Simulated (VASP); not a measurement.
# GaIr (P4/mmm) in VASP: a series of runs

GaIr is run at these levels: PBEsol; tasks: single point.

All numbers are computed with VASP 6.6.1; they aren't measurements. Logs are shortened: lines on timing, memory, paths and dates and some standing lists are left out, and cuts for length are marked.

### Step 1. The cell of the first run

Symmetry: P4/mmm, No. 123, tetragonal system. Conventional cell: a = 3.004 Å, b = 3.004 Å, c = 3.079 Å, α = 90.00°, β = 90.00°, γ = 90.00°. Ga (site symmetry 4/mmm) has 8 Ir at 2.62 Å and 6 Ga at 3.00 to 3.08 Å within 3.5 Å. Ir (site symmetry 4/mmm) has 8 Ga at 2.62 Å and 6 Ir at 3.00 to 3.08 Å within 3.5 Å.

### Step 2. Single point, PBEsol (strain +0.0250 x Voigt [1, 0, 0, 0, 0, 0])

The input, INCAR:

```
SYSTEM = GaIr
PREC = Accurate ; ENCUT = 520
EDIFF = 1E-6 ; ISMEAR = 0
SIGMA = 0.15 ; LREAL = .False.
LASPH = .True. ; NELM = 80
ALGO = Fast ; ISIF = 2
LWAVE = .False. ; LCHARG = .True.
GGA = PS ; LELF = .True.
LVHAR = .True. ; NBANDS = 18
```

The input, KPOINTS:

```
Automatic mesh
0
Gamma
  16 16 16
  0 0 0
```

The input, POSCAR:

```
GaIr
1.0
    3.0791000000      0.0000000000      0.0000000000
    0.0000000000      3.0040000000      0.0000000000
    0.0000000000      0.0000000000      3.0040000000
Ga Ir
1 1
Direct
    0.0000000000      0.0000000000      0.0000000000
    0.5000000000      0.5000000000      0.5000000000
```

Potentials or basis: VASP PAW PBE potentials, release 64 (Ga_d, Ir).

Run with:

```
$ cat potpaw_PBE.64/Ga_d/POTCAR potpaw_PBE.64/Ir/POTCAR > POTCAR
$ mpirun -np 1 vasp_std > vasp.out
```

OUTCAR:

```text
SYSTEM = GaIr
   PREC = Accurate
   ENCUT = 520
   EDIFF = 1E-6
   ISMEAR = 0
   LREAL = .False.
   LASPH = .True.
   NELM = 80
   ISIF = 2
   GGA = PS

 ion  position               nearest neighbor table
   1  0.000  0.000  0.000-   2 2.62   2 2.62   2 2.62   2 2.62   2 2.62   2 2.62   2 2.62   2 2.62

   2  0.500  0.500  0.500-   1 2.62   1 2.62   1 2.62   1 2.62   1 2.62   1 2.62   1 2.62   1 2.62

  LATTYP: Found a simple tetragonal cell.
 ALAT       =     3.0040000000
 C/A-ratio  =     1.0250000000

  Lattice vectors:

 A1 = (   0.0000000000,   3.0040000000,   0.0000000000)
 A2 = (   0.0000000000,   0.0000000000,   3.0040000000)
 A3 = (   3.0791000000,   0.0000000000,   0.0000000000)

Analysis of symmetry for initial positions (statically):
=====================================================================
 Subroutine PRICEL returns:
 Original cell was already a primitive cell.

 Routine SETGRP: Setting up the symmetry group for a
 simple tetragonal supercell.

 Subroutine GETGRP returns: Found 16 space group operations
 (whereof 16 operations were pure point group operations)
 out of a pool of 16 trial point group operations.

The static configuration has the point symmetry D_4h.

Analysis of symmetry for dynamics (positions and initial velocities):
=====================================================================
 Subroutine PRICEL returns:
 Original cell was already a primitive cell.

 Routine SETGRP: Setting up the symmetry group for a
 simple tetragonal supercell.

 Subroutine GETGRP returns: Found 16 space group operations
 (whereof 16 operations were pure point group operations)
 out of a pool of 16 trial point group operations.

The dynamic configuration has the point symmetry D_4h.

 Subroutine INISYM returns: Found 16 space group operations
 (whereof 16 operations are pure point group operations),
 and found     1 'primitive' translations

----------------------------------------------------------------------------------------

                                     Primitive cell

  volume of cell :      27.7858

  direct lattice vectors                    reciprocal lattice vectors
     3.079100000  0.000000000  0.000000000     0.324770225  0.000000000  0.000000000
     0.000000000  3.004000000  0.000000000     0.000000000  0.332889481  0.000000000
     0.000000000  0.000000000  3.004000000     0.000000000  0.000000000  0.332889481

  length of vectors
     3.079100000  3.004000000  3.004000000     0.324770225  0.332889481  0.332889481

[... 76 lines left out ...]
   LSORBIT =      F    spin-orbit coupling
   LASPH  =      T    aspherical Exc in radial PAW
   ENCUT  =  520.0 eV  38.22 Ry    6.18 a.u.   5.73  5.59  5.59*2*pi/ulx,y,z
   NELM   =     80;   NELMIN=  2; NELMDL= -5     # of ELM steps
   EDIFF  = 0.1E-05   stopping-criterion for ELM
   LREAL  =      F    real-space projection
   EDIFFG = 0.1E-04   stopping-criterion for IOM
   NSW    =      0    number of steps for IOM
   IBRION =     -1    ionic relax: 0-MD 1-quasi-New 2-CG
   NFREE  =      0    steps in history (QN), initial steepest desc. (CG)
   ISIF   =      2    stress and relaxation
   ISYM   =      2    0-nonsym 1-usesym 2-fastsym
   POTIM  = 0.5000    time-step for ionic-motion
   TEBEG  =    0.0;   TEEND  =   0.0 temperature during run
   PSTRESS=    0.0 pullay stress
   NELECT =      22.0000    total number of electrons
   NUPDOWN=      -1.0000    fix difference up-down
   EMIN   =  10.00;   EMAX   =-10.00  energy-range for DOS
   EFERMI =   0.00;   METHOD = LEGACY
   ISMEAR =     0;   SIGMA  =   0.15  broadening in eV -4-tet -1-fermi 0-gaus
   EFERMI_NEDOS =   21; number of points for ismear=-14 and -15
   IALGO  =     68    algorithm
   IMIX   =      4    mixing-type and parameters
     AMIX     =   0.40;   BMIX     =  1.00
     AMIX_MAG =   1.60;   BMIX_MAG =  1.00
  volume/ion in A,a.u.               =      13.89        93.75
  Fermi-wavevector in a.u.,A,eV,Ry     =   1.514518  2.862024 31.208574  2.293765
  Thomas-Fermi vector in A             =   2.624165
   LORBIT       =      0    0 simple, 1 ext, 2 COOP (PROOUT), +10 PAW based schemes
   GGA     = PS    functional components
   LHFCALC =     F    Hartree Fock is set to
   AEXX    =    0.0000 exact exchange contribution
   IVDW    =     0    specifies the selected vdW correction
   LEPSILON=     F    determine dielectric tensor
   LRPA    =     F    only Hartree local field effects (RPA)
 non-spin polarized calculation
 RMM-DIIS sequential band-by-band and
 Gauss-broadening in eV      SIGMA  =   0.15
  energy-cutoff  :      520.00
  volume of cell :       27.79
 maximum number of plane-waves:       764
 NGX is ok and might be reduce to    24
   NGX = 11   NGY = 11   NGZ = 11

 number of electron      22.0000009 magnetization

 Free energy of the ion-electron system (eV)
  ---------------------------------------------------
  ext. energy  EPLUGINS =         0.00000000
  ---------------------------------------------------
  free energy    TOTEN  =       -13.99133132 eV

  energy without entropy =      -13.98289581  energy(sigma->0) =      -13.98711356

 E-fermi :   9.5970     XC(G=0): -13.5111

 val. band max:        9.5956355259   @ k =   0.5000   0.3125   0.0000
 cond. band min:       9.5987829675   @ k =   0.5000   0.0625   0.0625
 fundamental gap:      0.0031474416
 Fermi energy:         9.5970162512

 k-point     1 :       0.0000    0.0000    0.0000
  band No.  band energies     occupation
      1      -5.8878      2.00000
      2      -5.8674      2.00000
      3      -5.6314      2.00000
      4      -5.6314      2.00000
      5      -5.6216      2.00000
      6      -3.1712      2.00000
[... 481 lines left out ...]
      5      -5.6163      2.00000
      6      -1.0875      2.00000
[... 10 lines left out ...]
     17      22.8750      0.00000
     18      24.9913      0.00000

 [... further k-points ...]
[... 5 lines left out ...]
  --------------------------------------------------------------------------------------
  -------------------------------------------------------------------------------------
  Total       -0.3038264     -0.2759030     -0.2759030      0.0000000      0.0000000     -0.0000000
  in kB      -17.5191278    -15.9090155    -15.9090155      0.0000000      0.0000000     -0.0000000
  external PRESSURE =     -16.4457196 kB  Pullay stress =       0.0000000 kB

 VOLUME and BASIS-vectors are now :
 -----------------------------------------------------------------------------
  energy-cutoff  :      520.00
  volume of cell :       27.79
      direct lattice vectors                 reciprocal lattice vectors
     3.079100000  0.000000000  0.000000000     0.324770225  0.000000000  0.000000000
     0.000000000  3.004000000  0.000000000     0.000000000  0.332889481  0.000000000
     0.000000000  0.000000000  3.004000000     0.000000000  0.000000000  0.332889481

 POSITION                                       TOTAL-FORCE (eV/Angst)
 -----------------------------------------------------------------------------------
      0.00000      0.00000      0.00000         0.000000      0.000000      0.000000
      1.53955      1.50200      1.50200         0.000000      0.000000      0.000000
 -----------------------------------------------------------------------------------
    total drift:                                0.000000      0.000000     -0.000000

  FREE ENERGIE OF THE ION-ELECTRON SYSTEM (eV)
  ---------------------------------------------------
  free  energy   TOTEN  =       -13.9913313194 eV

  energy  without entropy=      -13.9828958083  energy(sigma->0) =      -13.98711356
```

OSZICAR:

```text
N       E                     dE             d eps       ncg     rms          rms(c)
DAV:   1     0.127516513677E+03    0.12752E+03   -0.11173E+04 16360   0.210E+03
DAV:   2    -0.619912676895E+01   -0.13372E+03   -0.12779E+03 14702   0.365E+02
DAV:   3    -0.144436180090E+02   -0.82445E+01   -0.81566E+01 16590   0.838E+01
DAV:   4    -0.145613263478E+02   -0.11771E+00   -0.11762E+00 16962   0.988E+00
DAV:   5    -0.145639126214E+02   -0.25863E-02   -0.25860E-02 18200   0.138E+00    0.122E+01
RMM:   6    -0.140785535829E+02    0.48536E+00   -0.78713E-01 17492   0.809E+00    0.392E+00
RMM:   7    -0.140125029269E+02    0.66051E-01   -0.10032E-01 20594   0.343E+00    0.235E+00
RMM:   8    -0.139921403484E+02    0.20363E-01   -0.33685E-02 20035   0.131E+00    0.324E-01
RMM:   9    -0.139913245047E+02    0.81584E-03   -0.64405E-03 21135   0.820E-01    0.124E-01
RMM:  10    -0.139913383796E+02   -0.13875E-04   -0.91498E-04 22847   0.288E-01    0.511E-02
RMM:  11    -0.139913289426E+02    0.94370E-05   -0.26465E-04 19175   0.204E-01    0.229E-02
RMM:  12    -0.139913303175E+02   -0.13748E-05   -0.75713E-05 22973   0.785E-02    0.101E-02
RMM:  13    -0.139913311589E+02   -0.84145E-06   -0.13538E-05 19535   0.293E-02    0.497E-03
RMM:  14    -0.139913313194E+02   -0.16047E-06   -0.27272E-06 15300   0.152E-02
   1 F= -.13991331E+02 E0= -.13987114E+02  d E =-.843551E-02
```

stdout:

```text
POSCAR found type information on POSCAR GaIr
 POSCAR found :  2 types and       2 ions
 scaLAPACK will be used
 -----------------------------------------------------------------------------
|                                                                             |
|                                                                             |
|     You enforced a specific xc type in the INCAR file but a different       |
|     I HOPE YOU KNOW WHAT YOU ARE DOING!                                     |
|                                                                             |
 -----------------------------------------------------------------------------

 LDA part: xc-table for (Slater+PW92), standard interpolation
 POSCAR, INCAR and KPOINTS ok, starting setup
 FFT: planning ... GRIDC
 FFT: planning ... GRID_SOFT
 FFT: planning ... GRID
 WAVECAR not read
 entering main loop
```

Wall time 3 min (1 thread of Oxide Virtual Turin-like, shared host); peak memory 0.28 GiB.

What came out:

```yaml
Free_energy: -13.9913 eV
Pressure: -1.6 GPa
Band_gap_on_the_k_mesh: zero (bands 11 and 12 overlap by 0.81 eV)
```

Caveat: the cell differs from its parent crystal (strain +0.0250 x Voigt [1, 0, 0, 0, 0, 0]); the PAW data sets were made with another functional, which shifts forces and pressure a little; spin-orbit coupling is left out, which moves the levels of the heavy elements.

### Step 3. Single point, PBEsol (strain +0.0500 x Voigt [1, 0, 0, 0, 0, 0])

The input, INCAR:

```
ALGO = Fast
EDIFF = 1E-6
ENCUT = 520
GGA = PS
ISIF = 2
ISMEAR = 0
LASPH = T
LCHARG = T
LELF = T
LREAL = F
LVHAR = T
LWAVE = F
NBANDS = 18
NELM = 100
PREC = Accurate
SIGMA = 0.15
```

The input, KPOINTS:

```
k-points
0
Gamma
  16 16 16
```

POSCAR, as its differences from that of step 2:

```diff
@@ -2,3 +2,3 @@
 1.0
-    3.0791000000      0.0000000000      0.0000000000
+    3.1542000000      0.0000000000      0.0000000000
     0.0000000000      3.0040000000      0.0000000000
```

Potentials or basis: VASP PAW PBE potentials, release 64 (Ga_d, Ir).

Run with:

```
$ cat potpaw_PBE.64/Ga_d/POTCAR potpaw_PBE.64/Ir/POTCAR > POTCAR
$ mpirun -np 1 vasp_std > vasp.out
```

OUTCAR:

```text
EDIFF = 1E-6
   ENCUT = 520
   GGA = PS
   ISIF = 2
   ISMEAR = 0
   LASPH = T
   LREAL = F
   NELM = 100
   PREC = Accurate

 ion  position               nearest neighbor table
   1  0.000  0.000  0.000-   2 2.65   2 2.65   2 2.65   2 2.65   2 2.65   2 2.65   2 2.65   2 2.65

   2  0.500  0.500  0.500-   1 2.65   1 2.65   1 2.65   1 2.65   1 2.65   1 2.65   1 2.65   1 2.65

  LATTYP: Found a simple tetragonal cell.
 ALAT       =     3.0040000000
 C/A-ratio  =     1.0500000000

  Lattice vectors:

 A1 = (   0.0000000000,   3.0040000000,   0.0000000000)
[... 193 lines left out ...]
      6      -3.2770      2.00000
[... 481 lines left out ...]
      5      -5.9370      2.00000
      6      -1.2831      2.00000
[... 10 lines left out ...]
     17      22.5369      0.00000
     18      24.4851      0.00000

 [... further k-points ...]
[... 5 lines left out ...]
  --------------------------------------------------------------------------------------
  -------------------------------------------------------------------------------------
  Total       -1.2916586     -1.2119018     -1.2119018      0.0000000      0.0000000     -0.0000000
  in kB      -72.7058299    -68.2164207    -68.2164207      0.0000000      0.0000000     -0.0000000
  external PRESSURE =     -69.7128904 kB  Pullay stress =       0.0000000 kB

 VOLUME and BASIS-vectors are now :
 -----------------------------------------------------------------------------
  energy-cutoff  :      520.00
  volume of cell :       28.46
      direct lattice vectors                 reciprocal lattice vectors
     3.154200000  0.000000000  0.000000000     0.317037601  0.000000000  0.000000000
     0.000000000  3.004000000  0.000000000     0.000000000  0.332889481  0.000000000
     0.000000000  0.000000000  3.004000000     0.000000000  0.000000000  0.332889481

 POSITION                                       TOTAL-FORCE (eV/Angst)
 -----------------------------------------------------------------------------------
      0.00000      0.00000      0.00000         0.000000      0.000000      0.000000
      1.57710      1.50200      1.50200         0.000000      0.000000      0.000000
 -----------------------------------------------------------------------------------
    total drift:                                0.000000      0.000000     -0.000000

  FREE ENERGIE OF THE ION-ELECTRON SYSTEM (eV)
  ---------------------------------------------------
  free  energy   TOTEN  =       -13.9722456961 eV

  energy  without entropy=      -13.9629301484  energy(sigma->0) =      -13.96758792
```

OSZICAR:

```text
N       E                     dE             d eps       ncg     rms          rms(c)
DAV:   1     0.127216809704E+03    0.12722E+03   -0.11144E+04 16198   0.207E+03
DAV:   2    -0.590317302690E+01   -0.13312E+03   -0.12713E+03 14720   0.367E+02
DAV:   3    -0.144097648138E+02   -0.85066E+01   -0.84078E+01 16528   0.844E+01
DAV:   4    -0.145343043671E+02   -0.12454E+00   -0.12444E+00 17016   0.101E+01
DAV:   5    -0.145369406865E+02   -0.26363E-02   -0.26361E-02 18252   0.139E+00    0.115E+01
RMM:   6    -0.140574955890E+02    0.47945E+00   -0.80585E-01 17473   0.820E+00    0.362E+00
RMM:   7    -0.139931901693E+02    0.64305E-01   -0.10025E-01 20533   0.340E+00    0.219E+00
RMM:   8    -0.139730419311E+02    0.20148E-01   -0.34915E-02 19923   0.132E+00    0.325E-01
RMM:   9    -0.139722550158E+02    0.78692E-03   -0.65809E-03 21209   0.812E-01    0.128E-01
RMM:  10    -0.139722540659E+02    0.94993E-06   -0.89338E-04 22824   0.291E-01    0.541E-02
RMM:  11    -0.139722420479E+02    0.12018E-04   -0.24971E-04 19205   0.199E-01    0.192E-02
RMM:  12    -0.139722448733E+02   -0.28254E-05   -0.72808E-05 23091   0.766E-02    0.105E-02
RMM:  13    -0.139722455374E+02   -0.66411E-06   -0.12535E-05 19679   0.292E-02    0.488E-03
RMM:  14    -0.139722456961E+02   -0.15875E-06   -0.26896E-06 15305   0.148E-02
   1 F= -.13972246E+02 E0= -.13967588E+02  d E =-.931555E-02
```

It took 2 min on 1 thread of Oxide Virtual Turin-like, shared host; peak memory 0.29 GiB.

What came out:

- Free energy: -13.9722 eV
- Pressure: -7.0 GPa
- Band gap on the k mesh: zero (bands 11 and 12 overlap by 0.96 eV)

Caveat: the cell differs from its parent crystal (strain +0.0500 x Voigt [1, 0, 0, 0, 0, 0]); the cell stands under tension; the PAW data sets were made with another functional, which shifts forces and pressure a little; spin-orbit coupling is left out, which moves the levels of the heavy elements.

### Step 4. Single point, PBEsol (strain +0.0750 x Voigt [1, 0, 0, 0, 0, 0])

The input, INCAR:

```
SYSTEM = GaIr
  PREC = Accurate
  ENCUT = 520
  EDIFF = 1E-7
  ISMEAR = 0
  SIGMA = 0.15
  LREAL = .False.
  LASPH = .True.
  NELM = 80
  ALGO = Fast
  ISIF = 2
  LWAVE = .False.
  LCHARG = .False.
  GGA = PS
  NBANDS = 18
```

The input, KPOINTS:

```
regular mesh
0
Gamma
  16 16 16
  0 0 0
```

POSCAR, as its differences from that of step 3:

```diff
@@ -2,3 +2,3 @@
 1.0
-    3.1542000000      0.0000000000      0.0000000000
+    3.2293000000      0.0000000000      0.0000000000
     0.0000000000      3.0040000000      0.0000000000
```

Run with:

```
$ cat potpaw_PBE.64/Ga_d/POTCAR potpaw_PBE.64/Ir/POTCAR > POTCAR
$ mpirun -np 1 vasp_std > vasp.out
```

It took 2.5 min on 1 thread of Oxide Virtual Turin-like, shared host; peak memory 0.3 GiB.

The run converged. Its results:

* Free energy: -13.9319 eV
* Pressure: -11.5 GPa
* Band gap on the k mesh: zero (bands 11 and 12 overlap by 1.15 eV)

Stress tensor (GPa, compression positive):
```
-11.83   0.00   0.00
  0.00 -11.27   0.00
  0.00   0.00 -11.27
```

Levels at points of the mesh, in eV from the Fermi level:
```csv
k point,band 9,band 10,band 11,band 12,band 13,band 14
"(0.00, 0.00, 0.00)",-1.14,-1.14,-0.78,2.69,4.75,4.75
"(0.50, 0.00, 0.00)",-2.73,-2.73,-0.77,-0.29,9.26,10.77
"(0.00, 0.50, 0.00)",-3.58,-2.77,-1.06,0.93,8.52,10.09
"(0.50, 0.50, 0.00)",-2.81,-2.06,-1.82,-0.12,2.69,3.29
"(0.00, 0.50, 0.50)",-2.65,-2.46,-2.46,0.42,3.35,3.59
"(0.50, 0.50, 0.50)",-1.48,-0.06,0.47,3.68,3.73,3.73
```

Caveat: the cell differs from its parent crystal (strain +0.0750 x Voigt [1, 0, 0, 0, 0, 0]); the cell stands under tension; the PAW data sets were made with another functional, which shifts forces and pressure a little; spin-orbit coupling is left out, which moves the levels of the heavy elements.

### Step 5. Overview

```tsv
cell	further INCAR settings	gap on the mesh (eV)	pressure (GPa)
a = 3.079, b = 3.004, c = 3.004 Å, 2 atoms	ALGO = Fast; EDIFF = 1e-06; NBANDS = 18	none	-1.6
a = 3.154, b = 3.004, c = 3.004 Å, 2 atoms	ALGO = Fast; EDIFF = 1e-06; NBANDS = 18	none	-7.0
a = 3.229, b = 3.004, c = 3.004 Å, 2 atoms	ALGO = Fast; EDIFF = 1e-07; NBANDS = 18	none	-11.5
```

Alike in all rows: task single point; level PBEsol; potentials or basis VASP PAW PBE potentials, release 64 (Ga_d, Ir); no spin polarisation; k mesh 16 × 16 × 16; cutoff (eV) 520; smearing gaussian 0.15 eV.

Caveats: the PAW data sets were made with another functional, which shifts forces and pressure a little; spin-orbit coupling is left out, which moves the levels of the heavy elements; the cell stands under tension (at least some runs).

Total energies depend on the potentials used, so only differences within one code and one set of settings carry meaning.
